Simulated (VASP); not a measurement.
# TiAu (P4mm) in VASP: a series of runs, part 2 of 2

VASP 6.6.1. Earlier steps stand in the parts before.

## Step 3: Single point, PBEsol (all Ti atoms moved +0.075 Å, as atom 1 along Cartesian [0 1 0])

Contents of INCAR:

```
PREC = Accurate
ENCUT = 520
EDIFF = 1E-6
ISMEAR = 0
SIGMA = 0.15
LREAL = F
LASPH = T
NELM = 60
ALGO = Fast
ISIF = 2
LWAVE = F
LCHARG = F
GGA = PS
NBANDS = 18
```

Contents of KPOINTS:

```
regular mesh
0
Gamma
  14 14 14
```

Contents of POSCAR:

```
TiAu
1.0
    3.2540000000      0.0000000000      0.0000000000
    0.0000000000      3.2540000000      0.0000000000
    0.0000000000      0.0000000000      3.2540000000
Ti Au
1 1
Direct
    0.5000000000      0.5230485556      0.5000000000
    0.0000000000      0.0000000000      0.0000000000
```

Potentials or basis: VASP PAW PBE potentials, release 64 (Ti_sv, Au).

Launch:

```sh
$ cat potpaw_PBE.64/Ti_sv/POTCAR potpaw_PBE.64/Au/POTCAR > POTCAR
$ mpirun -np 1 vasp_std > vasp.out
```

Run time: 91 s. Hardware: 1 thread of Intel Xeon 6975P-C (Granite Rapids), shared host; peak memory 0.29 GiB.

Results (log left out):

- Free energy: -12.9330 eV
- Pressure: -4.8 GPa
- Largest force: 0.181 eV/Å

Forces on the atoms (eV/Å):
```
Ti   0.000 -0.181  0.000
Au   0.000  0.181  0.000
```

Levels at points of the mesh, in eV from the Fermi level:
| k point | band 8 | band 9 | band 10 | band 11 | band 12 | band 13 | band 14 | band 15 | band 16 | band 17 |
| --- | --- | --- | --- | --- | --- | --- | --- | --- | --- | --- |
| (0.00, 0.00, 0.00) | -4.36 | -4.35 | -4.35 | 0.25 | 0.28 | 1.94 | 1.94 | 1.95 | 6.69 | 6.69 |
| (0.50, 0.00, 0.00) | -4.75 | -4.07 | -3.88 | -2.41 | -0.76 | 0.26 | 0.27 | 1.44 | 2.58 | 12.63 |
| (0.00, 0.50, 0.00) | -4.74 | -4.08 | -3.88 | -2.41 | -0.77 | 0.25 | 0.25 | 1.43 | 2.59 | 12.86 |
| (0.50, 0.50, 0.00) | -5.16 | -3.32 | -2.07 | -0.34 | -0.33 | 0.72 | 1.93 | 1.93 | 2.14 | 4.96 |
| (0.50, 0.00, 0.50) | -5.15 | -3.33 | -2.09 | -0.33 | -0.33 | 0.69 | 1.91 | 1.91 | 2.14 | 4.97 |
| (0.50, 0.50, 0.50) | -3.28 | -3.28 | -1.91 | -1.90 | -1.90 | 2.19 | 2.20 | 2.31 | 7.36 | 7.36 |

Caveat: the cell differs from its parent crystal (all Ti atoms moved +0.075 Å, as atom 1 along Cartesian [0 1 0]); the PAW data sets were made with another functional, which shifts forces and pressure a little; spin-orbit coupling is left out, which moves the levels of the heavy elements.

## Step 4: Single point, PBEsol (all Ti atoms moved -0.050 Å, as atom 1 along Cartesian [0 1 0])

Contents of INCAR:

```
PREC = Accurate
ENCUT = 520
EDIFF = 1E-6
ISMEAR = 0
SIGMA = 0.15
LREAL = False
LASPH = True
NELM = 60
ALGO = Fast
ISIF = 2
LWAVE = False
LCHARG = False
GGA = PS
NBANDS = 18
```

KPOINTS is that of step 3.

Changes to POSCAR since step 3:

```diff
@@ -8,3 +8,3 @@
 Direct
-    0.5000000000      0.5230485556      0.5000000000
+    0.5000000000      0.4846342963      0.5000000000
     0.0000000000      0.0000000000      0.0000000000
```

Potentials or basis: VASP PAW PBE potentials, release 64 (Ti_sv, Au).

Launch:

```sh
$ cat potpaw_PBE.64/Ti_sv/POTCAR potpaw_PBE.64/Au/POTCAR > POTCAR
$ mpirun -np 1 vasp_std > vasp.out
```

OUTCAR:

```text
PREC = Accurate
   ENCUT = 520
   EDIFF = 1E-6
   ISMEAR = 0
   LREAL = False
   LASPH = True
   NELM = 60
   ISIF = 2
   GGA = PS

 ion  position               nearest neighbor table
   1  0.500  0.485  0.500-   2 2.79   2 2.79   2 2.79   2 2.79   2 2.85   2 2.85   2 2.85   2 2.85

   2  0.000  0.000  0.000-   1 2.79   1 2.79   1 2.79   1 2.79   1 2.85   1 2.85   1 2.85   1 2.85

  LATTYP: Found a simple cubic cell.
 ALAT       =     3.2540000000

  Lattice vectors:

 A1 = (   3.2540000000,   0.0000000000,   0.0000000000)
[... 192 lines left out ...]
      6       2.9505      2.00000
[... 481 lines left out ...]
      5       1.8119      2.00000
      6       3.3361      2.00000
[... 10 lines left out ...]
     17      18.1502      0.00000
     18      18.9487      0.00000

 [... further k-points ...]
[... 5 lines left out ...]
  --------------------------------------------------------------------------------------
  -------------------------------------------------------------------------------------
  Total       -1.0643769     -1.0692141     -1.0643769      0.0000000      0.0000000      0.0000000
  in kB      -49.4940918    -49.7190260    -49.4940918      0.0000000      0.0000000      0.0000000
  external PRESSURE =     -49.5690698 kB  Pullay stress =       0.0000000 kB

 VOLUME and BASIS-vectors are now :
 -----------------------------------------------------------------------------
  energy-cutoff  :      520.00
  volume of cell :       34.46
      direct lattice vectors                 reciprocal lattice vectors
     3.254000000  0.000000000  0.000000000     0.307314075  0.000000000  0.000000000
     0.000000000  3.254000000  0.000000000     0.000000000  0.307314075  0.000000000
     0.000000000  0.000000000  3.254000000     0.000000000  0.000000000  0.307314075

 POSITION                                       TOTAL-FORCE (eV/Angst)
 -----------------------------------------------------------------------------------
      1.62700      1.57700      1.62700        -0.000000      0.119906      0.000000
      0.00000      0.00000      0.00000         0.000000     -0.119906     -0.000000
 -----------------------------------------------------------------------------------
    total drift:                                0.000000      0.000024      0.000003

  FREE ENERGIE OF THE ION-ELECTRON SYSTEM (eV)
  ---------------------------------------------------
  free  energy   TOTEN  =       -12.9367389967 eV

  energy  without entropy=      -12.8953905720  energy(sigma->0) =      -12.91606478
```

OSZICAR:

```text
N       E                     dE             d eps       ncg     rms          rms(c)
DAV:   1     0.206482377927E+03    0.20648E+03   -0.11811E+04 10424   0.142E+03
DAV:   2     0.147616763220E+00   -0.20633E+03   -0.20031E+03 10950   0.379E+02
DAV:   3    -0.143386331027E+02   -0.14486E+02   -0.14307E+02 15810   0.918E+01
[... 21 lines left out ...]
RMM:  25    -0.129367341329E+02   -0.21927E-05   -0.21571E-05  9461   0.131E-02    0.897E-04
RMM:  26    -0.129367361115E+02   -0.19786E-05   -0.20692E-05  7599   0.106E-02    0.740E-04
RMM:  27    -0.129367372612E+02   -0.11497E-05   -0.11911E-05  6836   0.956E-03    0.452E-04
RMM:  28    -0.129367383586E+02   -0.10974E-05   -0.11600E-05  7342   0.870E-03    0.160E-04
RMM:  29    -0.129367389967E+02   -0.63805E-06   -0.66957E-06  7068   0.785E-03
   1 F= -.12936739E+02 E0= -.12916065E+02  d E =-.413484E-01
```

stdout:

```text
POSCAR found type information on POSCAR TiAu
 POSCAR found :  2 types and       2 ions
 scaLAPACK will be used
 -----------------------------------------------------------------------------
|                                                                             |
|                                                                             |
|     You enforced a specific xc type in the INCAR file but a different       |
|     I HOPE YOU KNOW WHAT YOU ARE DOING!                                     |
|                                                                             |
 -----------------------------------------------------------------------------

 LDA part: xc-table for (Slater+PW92), standard interpolation
 POSCAR, INCAR and KPOINTS ok, starting setup
 FFT: planning ... GRIDC
 FFT: planning ... GRID_SOFT
 FFT: planning ... GRID
 WAVECAR not read
 entering main loop
WARNING in EDDRMM: call to ZHEGV failed, returncode =   6  3     17
WARNING in EDDRMM: call to ZHEGV failed, returncode =   6  3      6
WARNING in EDDRMM: call to ZHEGV failed, returncode =   6  3      6
WARNING in EDDRMM: call to ZHEGV failed, returncode =   8  4      6
WARNING in EDDRMM: call to ZHEGV failed, returncode =   6  3      6
WARNING in EDDRMM: call to ZHEGV failed, returncode =   6  3      5
WARNING in EDDRMM: call to ZHEGV failed, returncode =   8  4     16
WARNING in EDDRMM: call to ZHEGV failed, returncode =   6  3      5
WARNING in EDDRMM: call to ZHEGV failed, returncode =   6  3     18
```

It took 93 s on 1 thread of Intel Xeon 6975P-C (Granite Rapids), shared host; peak memory 0.29 GiB.

Results:

```
Free energy   : -12.9367 eV
Pressure      : -5.0 GPa
Largest force : 0.120 eV/Å
```

Forces on the atoms (eV/Å):
```
Ti   0.000  0.120  0.000
Au   0.000 -0.120  0.000
```

Caveat: the cell differs from its parent crystal (all Ti atoms moved -0.050 Å, as atom 1 along Cartesian [0 1 0]); the PAW data sets were made with another functional, which shifts forces and pressure a little; spin-orbit coupling is left out, which moves the levels of the heavy elements.
